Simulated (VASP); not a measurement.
## A few sheets of MoS2 in VASP

Aim: model a few sheets of MoS2 by a slab and find how far its highest filled level lies below the vacuum.

Method: LDA, no spin polarisation; plane waves and PAW (S, Mo), in VASP 6.6.1.

## Step 1: Starting point

The cell holds 9 atoms: 6 S and 3 Mo. Cell: a = 3.171 Å, b = 3.171 Å, c = 30.287 Å, α = 90.0°, β = 90.0°, γ = 120.0°. It derives from MoS2. A few sheets cut from a layered arrangement of the crystal. Vacuum lies along c.

## Step 2: Relaxing the slab

All atoms relax at the fixed cell.

INCAR reads:

```
SYSTEM = MoS2
PREC = Normal
ENCUT = 300
EDIFF = 1E-05
NELM = 120
ISMEAR = 0
SIGMA = 0.05
LREAL = .FALSE.
ALGO = Fast
GGA = CA
NBANDS = 36
LORBIT = 11
LWAVE = .FALSE.
LCHARG = .FALSE.
KPAR = 4
IBRION = 2
NSW = 40
ISIF = 2
EDIFFG = -0.03
POTIM = 0.4
MAXMIX = 40
IDIPOL = 3
LDIPOL = .TRUE.
DIPOL = 0.5 0.5 0.5
```

POSCAR reads:

```
MoS2
1.0
    3.1710000000      0.0000000000      0.0000000000
   -1.5855000000      2.7461665550      0.0000000000
    0.0000000000      0.0000000000     30.2874916668
S Mo
6 3
Direct
    0.6666666670      0.3333333330      0.7523730230
    0.3333333330      0.6666666670      0.6514238140
    0.0000000000      0.0000000000      0.5504746050
    0.6666666670      0.3333333330      0.4495253950
    0.3333333330      0.6666666670      0.3485761860
    0.0000000000      0.0000000000      0.2476269770
    0.0000000000      0.0000000000      0.7018984180
    0.3333333330      0.6666666670      0.5000000000
    0.6666666670      0.3333333330      0.2981015820
```

KPOINTS reads:

```
Automatic mesh
0
Gamma
9 9 1
0 0 0
```

Potentials, in the order of the species: S and Mo (LDA family, release 64).

Started as:

```sh
> mpirun -np 4 vasp_std
```

Output:

```text
[banner, memory and clock lines left out]
running    4 mpi-ranks, on    1 nodes
 distrk:  each k-point on    1 cores,    4 groups
 distr:  one band on    1 cores,    1 groups

 POSCAR found type information on POSCAR S Mo
 POSCAR found :  2 types and       9 ions
 LDA part: xc-table for (Slater(with rela. corr.)+CA(PZ))
 , standard interpolation
 POSCAR, INCAR and KPOINTS ok, starting setup
 FFT: planning ... GRIDC
 FFT: planning ... GRID_SOFT
 FFT: planning ... GRID
 WAVECAR not read
 entering main loop
       N       E                     dE             d eps       ncg     rms          rms(c)
DAV:   1     0.261833573858E+03    0.26183E+03   -0.16849E+04   880   0.807E+02
DAV:   2    -0.476508155244E+02   -0.30948E+03   -0.30076E+03  1188   0.211E+02
DAV:   3    -0.743005000988E+02   -0.26650E+02   -0.26036E+02  1044   0.671E+01
DAV:   4    -0.753503178100E+02   -0.10498E+01   -0.10421E+01  1220   0.140E+01
DAV:   5    -0.753784675439E+02   -0.28150E-01   -0.28124E-01  1132   0.218E+00    0.470E+01
RMM:   6    -0.717560279437E+02    0.36224E+01   -0.20143E+01   879   0.157E+01    0.163E+01
RMM:   7    -0.711328543151E+02    0.62317E+00   -0.53746E+00   866   0.954E+00    0.121E+01
RMM:   8    -0.706831353019E+02    0.44972E+00   -0.21230E+00   865   0.626E+00    0.191E+00
RMM:   9    -0.706987291088E+02   -0.15594E-01   -0.41564E-01   942   0.272E+00    0.928E-01
RMM:  10    -0.706944493678E+02    0.42797E-02   -0.73323E-02  1015   0.101E+00    0.542E-01
RMM:  11    -0.706912512775E+02    0.31981E-02   -0.17143E-02   875   0.544E-01    0.181E-01
RMM:  12    -0.706916713786E+02   -0.42010E-03   -0.32547E-03   914   0.267E-01    0.140E-01
RMM:  13    -0.706916479919E+02    0.23387E-04   -0.15518E-03   951   0.155E-01    0.511E-02
RMM:  14    -0.706918203605E+02   -0.17237E-03   -0.53831E-04  1042   0.802E-02    0.401E-02
RMM:  15    -0.706919645680E+02   -0.14421E-03   -0.87377E-05   836   0.364E-02    0.177E-02
RMM:  16    -0.706920707163E+02   -0.10615E-03   -0.31784E-05   627   0.200E-02    0.645E-03
RMM:  17    -0.706921043738E+02   -0.33657E-04   -0.11525E-05   549   0.124E-02    0.113E-02
RMM:  18    -0.706921684814E+02   -0.64108E-04   -0.43950E-05   648   0.206E-02    0.132E-02
RMM:  19    -0.706921742977E+02   -0.58163E-05   -0.39195E-06   536   0.871E-03
   1 F= -.70692174E+02 E0= -.70690797E+02  d E =-.706922E+02
 curvature:   0.00 expect dE= 0.000E+00 dE for cont linesearch  0.000E+00
 trial: gam= 0.00000 g(F)=  0.885E-01 g(S)=  0.000E+00 ort = 0.000E+00 (trialstep = 0.100E+01)
 search vector abs. value=  0.885E-01
 bond charge predicted
       N       E                     dE             d eps       ncg     rms          rms(c)
DAV:   1    -0.707361730974E+02   -0.44005E-01   -0.38252E+00   924   0.751E+00    0.159E+00
RMM:   2    -0.707742900945E+02   -0.38117E-01   -0.20394E-01   864   0.199E+00    0.130E+00
RMM:   3    -0.707521447975E+02    0.22145E-01   -0.67300E-02   868   0.115E+00    0.394E-01
RMM:   4    -0.707541101382E+02   -0.19653E-02   -0.80861E-03   890   0.464E-01    0.346E-01
RMM:   5    -0.707531092243E+02    0.10009E-02   -0.31909E-03   906   0.263E-01    0.232E-01
RMM:   6    -0.707524565523E+02    0.65267E-03   -0.14595E-02  1144   0.408E-01    0.169E-01
RMM:   7    -0.707523714512E+02    0.85101E-04   -0.42087E-04   874   0.105E-01    0.116E-01
RMM:   8    -0.707523635160E+02    0.79353E-05   -0.36677E-04   864   0.764E-02    0.468E-02
RMM:   9    -0.707523979711E+02   -0.34455E-04   -0.12575E-04   884   0.448E-02    0.149E-02
RMM:  10    -0.707524106984E+02   -0.12727E-04   -0.52294E-05   742   0.278E-02    0.126E-02
RMM:  11    -0.707524112442E+02   -0.54584E-06   -0.69423E-06   535   0.124E-02
   2 F= -.70752411E+02 E0= -.70749914E+02  d E =-.602369E-01
[... from here on, the cycles between the ionic steps are left out ...]
   3 F= -.70762508E+02 E0= -.70759851E+02  d E =-.703339E-01
   4 F= -.70762495E+02 E0= -.70759848E+02  d E =-.703206E-01
   5 F= -.70762983E+02 E0= -.70760313E+02  d E =-.487998E-03
   6 F= -.70762983E+02 E0= -.70760308E+02  d E =-.488350E-03
   7 F= -.70763464E+02 E0= -.70760782E+02  d E =-.480307E-03
   8 F= -.70764780E+02 E0= -.70762073E+02  d E =-.179650E-02
   9 F= -.70766871E+02 E0= -.70764117E+02  d E =-.388757E-02
  10 F= -.70768814E+02 E0= -.70765989E+02  d E =-.583091E-02
  11 F= -.70768765E+02 E0= -.70765936E+02  d E =0.489248E-04
  12 F= -.70769363E+02 E0= -.70766526E+02  d E =-.548484E-03
  13 F= -.70770532E+02 E0= -.70767676E+02  d E =-.171795E-02
  14 F= -.70772625E+02 E0= -.70769729E+02  d E =-.381121E-02
  15 F= -.70776252E+02 E0= -.70773283E+02  d E =-.743744E-02
  16 F= -.70783186E+02 E0= -.70780129E+02  d E =-.143717E-01
  17 F= -.70825824E+02 E0= -.70823444E+02  d E =-.570099E-01
  18 F= -.70794223E+02 E0= -.70791473E+02  d E =0.316015E-01
  19 F= -.70794231E+02 E0= -.70791481E+02  d E =0.315934E-01
 curvature:  -2.46 expect dE=-0.414E-03 dE for cont linesearch -0.172E-04
 ZBRENT: accuracy reached
 trial: gam= 0.00000 g(F)=  0.169E-03 g(S)=  0.000E+00 ort = 0.332E-03 (trialstep = 0.128E+01)
 search vector abs. value=  0.169E-03
 bond charge predicted
       N       E                     dE             d eps       ncg     rms          rms(c)
DAV:   1    -0.707942972947E+02   -0.71389E-04   -0.28592E-02   864   0.668E-01    0.776E-02
RMM:   2    -0.707943491925E+02   -0.51898E-04   -0.87714E-04   871   0.119E-01    0.702E-02
RMM:   3    -0.707942896661E+02    0.59526E-04   -0.73470E-04   873   0.884E-02    0.545E-02
RMM:   4    -0.707942908887E+02   -0.12225E-05   -0.60997E-05   743   0.361E-02
  20 F= -.70794291E+02 E0= -.70791592E+02  d E =-.601714E-04
 trial-energy change:   -0.000060  1 .order   -0.000075   -0.000216    0.000066
 step:   0.9795(harm=  0.9795)  dis= 0.00160  next Energy=   -70.794313 (dE=-0.826E-04)
 reached required accuracy - stopping structural energy minimisation
```

Elapsed: 2.1 min, on 4 MPI ranks of AMD EPYC 7R43, shared host; peak memory 0.61 GiB; 8.3 min of CPU time.

The logs omit lines about the potential files and the build; timing stands in the text.

From OUTCAR (step 2):

```text
ion  position               nearest neighbor table
   1  0.667  0.333  0.752-   7 2.39   7 2.39   7 2.39
   2  0.333  0.667  0.651-   7 2.39   7 2.39   7 2.39
   3  0.000  0.000  0.550-   8 2.39   8 2.39   8 2.39
   4  0.667  0.333  0.450-   8 2.39   8 2.39   8 2.39
   5  0.333  0.667  0.349-   9 2.39   9 2.39   9 2.39
   6  0.000  0.000  0.248-   9 2.39   9 2.39   9 2.39
   7  0.000  0.000  0.702-   2 2.39   2 2.39   2 2.39   1 2.39   1 2.39   1 2.39
   8  0.333  0.667  0.500-   4 2.39   3 2.39   4 2.39   3 2.39   3 2.39   4 2.39
   9  0.667  0.333  0.298-   5 2.39   5 2.39   5 2.39   6 2.39   6 2.39   6 2.39

  LATTYP: Found a hexagonal cell.
 ALAT       =     3.1710000000
 C/A-ratio  =     9.5514007149

 Subroutine GETGRP returns: Found 12 space group operations
 (whereof  6 operations were pure point group operations)

The static configuration has the point symmetry C_3v.
 The point group associated with its full space group is D_3d.

 Found     12 irreducible k-points:

   k-points           NKPTS =     12   k-points in BZ     NKDIM =     12   number of bands    NBANDS=     36

   dimension x,y,z NGX =    14 NGY =   14 NGZ =  128
   dimension x,y,z NGXF=    28 NGYF=   28 NGZF=  256

   ENCUT  =  300.0 eV  22.05 Ry    4.70 a.u.   4.48  4.48 42.77*2*pi/ulx,y,z

   NELECT =      54.0000    total number of electrons

 k-points in reciprocal lattice and weights: Automatic mesh
   0.00000000  0.00000000  0.00000000       0.012
   0.11111111  0.00000000  0.00000000       0.074
   0.22222222 -0.00000000  0.00000000       0.074
   0.33333333  0.00000000  0.00000000       0.074
   0.44444444 -0.00000000  0.00000000       0.074
   0.11111111  0.11111111  0.00000000       0.074
   0.22222222  0.11111111  0.00000000       0.148
   0.33333333  0.11111111  0.00000000       0.148
   0.44444444  0.11111111  0.00000000       0.074
   0.22222222  0.22222222  0.00000000       0.074
   0.33333333  0.22222222  0.00000000       0.148
   0.33333333  0.33333333  0.00000000       0.025

 dipolmoment           0.000000      0.000000      0.000130 electrons x Angstroem

 average (electrostatic) potential at core
       1 -91.0286       2 -91.0834       3 -91.0790       4 -91.0805       5 -91.0863
       6 -91.0313       7 -42.9328       8 -42.9301       9 -42.9358

 E-fermi :   1.3838

 k-point     1 :       0.0000    0.0000    0.0000
  band No.  band energies     occupation
    ...
     27       1.2755      1.99781
     28       1.2755      1.99780
     29       1.3611      1.47766
     30       1.3611      1.47753
     31       1.4020      0.60649
     32       1.4267      0.22485
     33       1.4267      0.22477
     34       4.6981      0.00000
     35       4.6981      0.00000
     36       4.7916      0.00000

 k-point     2 :       0.1111    0.0000    0.0000
  band No.  band energies     occupation
    ...
     23      -0.0166      2.00000
     24       0.0195      2.00000
     25       0.3453      2.00000
     26       0.7481      2.00000
     27       0.8331      2.00000
     28       1.6063      0.00000
     29       1.7924      0.00000
     30       1.8158      0.00000
     31       1.8736      0.00000
     32       1.9426      0.00000
    ...

 k-point     3 :       0.2222   -0.0000    0.0000
  band No.  band energies     occupation
    ...
     23      -0.4076      2.00000
     24      -0.3788      2.00000
     25       0.0465      2.00000
     26       0.2099      2.00000
     27       0.3601      2.00000
     28       1.8371      0.00000
     29       2.1067      0.00000
     30       2.1855      0.00000
     31       2.2828      0.00000
     32       2.3745      0.00000
    ...

  Total       -4.7922472     -4.7922472     -0.7994037     -0.0000000      0.0000000      0.0000000
  in kB      -29.1114185    -29.1114185     -4.8561300     -0.0000000      0.0000000      0.0000000
  external PRESSURE =     -21.0263223 kB  Pullay stress =       0.0000000 kB

  energy-cutoff  :      300.00
  volume of cell :      263.75
      direct lattice vectors                 reciprocal lattice vectors
     3.171000000  0.000000000  0.000000000     0.315357931  0.182071987  0.000000000
    -1.585500000  2.746166555  0.000000000     0.000000000  0.364143973  0.000000000
     0.000000000  0.000000000 30.287491667     0.000000000  0.000000000  0.033016930

 POSITION                                       TOTAL-FORCE (eV/Angst)
 -----------------------------------------------------------------------------------
      1.58550      0.91539     22.59482        -0.000000      0.000000     -0.009001
     -0.00000      1.83078     19.46693         0.000000      0.000000     -0.018594
      3.17100      0.00000     16.70949         0.000000     -0.000000     -0.001241
      1.58550      0.91539     13.57800        -0.000000      0.000000      0.001241
     -0.00000      1.83078     10.82056         0.000000     -0.000000      0.018594
     -1.58550      2.74617      7.69267         0.000000      0.000000      0.009001
      1.58550      2.74617     21.03143        -0.000000      0.000000      0.014183
     -0.00000      1.83078     15.14375         0.000000      0.000000      0.000000
      1.58550      0.91539      9.25606         0.000000      0.000000     -0.014183
 -----------------------------------------------------------------------------------
    total drift:                               -0.000002     -0.000000      0.008230

  FREE ENERGIE OF THE ION-ELECTRON SYSTEM (eV)
  ---------------------------------------------------
  free  energy   TOTEN  =       -70.7942908887 eV

  energy  without entropy=      -70.7888938126  energy(sigma->0) =      -70.79159235

 reached required accuracy - stopping structural energy minimisation

 vacuum level on the upper side and lower side of the slab         6.779         6.777

 total charge
# of ion       s       p       d       tot
------------------------------------------
    1        1.365   2.318   0.000   3.682
    2        1.367   2.310   0.000   3.677
    3        1.367   2.309   0.000   3.676
    4        1.367   2.309   0.000   3.676
    5        1.367   2.310   0.000   3.677
    6        1.365   2.318   0.000   3.682
    7        0.427   0.611   4.424   5.462
    8        0.425   0.608   4.425   5.458
    9        0.427   0.611   4.424   5.462
--------------------------------------------------
tot          9.477  15.702  13.273  38.453

[... 3 further parts left out ...]
```

CONTCAR:

```
MoS2
   1.00000000000000
     3.1709999999999998    0.0000000000000000    0.0000000000000000
    -1.5854999999999999    2.7461665549999998    0.0000000000000000
     0.0000000000000000    0.0000000000000000   30.2874916668000012
  S               Mo
     6     3
Direct
     0.6666666670000012    0.3333333329999988    0.7460116613061731
     0.3333333329999988    0.6666666670000012    0.6427384117545893
     1.0000000000000000    0.0000000000000000    0.5516961773482615
     0.6666666670000012    0.3333333329999988    0.4483038226517382
     0.3333333329999988    0.6666666670000012    0.3572615882454107
     0.0000000000000000    1.0000000000000000    0.2539883386938270
     1.0000000000000000    1.0000000000000000    0.6943933196628232
     0.3333333329999988    0.6666666670000012    0.5000000000000000
     0.6666666670000012    0.3333333329999988    0.3056066803371768
```

This run has no spin polarisation, so a moment on Mo, if there is one, isn't seen. The data set Mo keeps the semicore shell frozen, which is cheaper and a little less accurate. The run keeps the 12 symmetry operations of its start, so it cannot find a distortion of lower symmetry.

Step by step:

| step | energy less that of the first step (eV) | largest force (eV/Å) |
| --- | --- | --- |
| 1 | 0.0000 | 0.6634 |
| 2 | -0.0602 | 0.2458 |
| 3 | -0.0703 | 0.1003 |
| 4 | -0.0703 | 0.1028 |
| 5 | -0.0708 | 0.0637 |
| 6 | -0.0708 | 0.0630 |
| 7 | -0.0713 | 0.0565 |
| 8 | -0.0726 | 0.0571 |
| 9 | -0.0747 | 0.0918 |
| 10 | -0.0766 | 0.1736 |
| 11 | -0.0766 | 0.1666 |
| 12 | -0.0772 | 0.1753 |
| 13 | -0.0784 | 0.1681 |
| 14 | -0.0805 | 0.1736 |
| 15 | -0.0841 | 0.1746 |
| 16 | -0.0910 | 0.1846 |
| 17 | -0.1337 | 0.1810 |
| 18 | -0.1020 | 0.0484 |
| 19 | -0.1021 | 0.0424 |
| 20 | -0.1021 | 0.0186 |

The atoms that moved most (Å):

| atom | dx | dy | dz | length |
| --- | --- | --- | --- | --- |
| S2 | 0.000 | 0.000 | -0.263 | 0.263 |
| S5 | 0.000 | 0.000 | 0.263 | 0.263 |
| Mo9 | 0.000 | 0.000 | 0.227 | 0.227 |
| Mo7 | 0.000 | 0.000 | -0.227 | 0.227 |
| S1 | 0.000 | 0.000 | -0.193 | 0.193 |
| S6 | 0.000 | 0.000 | 0.193 | 0.193 |
| S4 | 0.000 | 0.000 | -0.037 | 0.037 |
| S3 | 0.000 | 0.000 | 0.037 | 0.037 |

Final coordinates:

```xyz
9
Lattice="3.1710 0.0000 0.0000 -1.5855 2.7462 0.0000 0.0000 0.0000 30.2875" Properties=species:S:1:pos:R:3
S     1.5855    0.9154   22.5948
S     0.0000    1.8308   19.4669
S     0.0000    0.0000   16.7095
S     1.5855    0.9154   13.5780
S     0.0000    1.8308   10.8206
S     0.0000    0.0000    7.6927
Mo    0.0000    0.0000   21.0314
Mo    0.0000    1.8308   15.1437
Mo    1.5855    0.9154    9.2561
```

Numbers from this step:

```yaml
electronic_cycles: 179
electrons: 54
free_energy_toten: -70.7943 eV
energy_at_zero_smearing: -70.7916 eV
fermi_energy: 1.384 eV
labelled_metallic_from_the_levels_on_this_mesh: yes
dipole_moment: 0, 0, 1.30e-4 e·Å
```

The run ended after 20 ionic steps, 0.102 eV below its first step, once the forces on the free atoms met EDIFFG = -0.03.

Only the dipole across the slab is computed (IDIPOL = 3); zeros along the plane are no results.

(Part 1 of 3 ends here.)

[Lines on the potential files, build, host, timing and source positions are cut from VASP's logs without a mark.]

[Logs are printed without paths, hosts, clocks, repeated set-up lines and the standing remarks that a program may print on its own settings, such as how far it seeks lower states.]

[Hosts, paths, dates, database ids (printed as entryN), source tags and the programs' standing remarks are cut or masked in the printed files.]

[In band tables of VASP the shares of atoms and orbitals are scaled to a sum of 1 inside the atoms' spheres.]

[Runs that stopped without an error message from VASP are left out.]
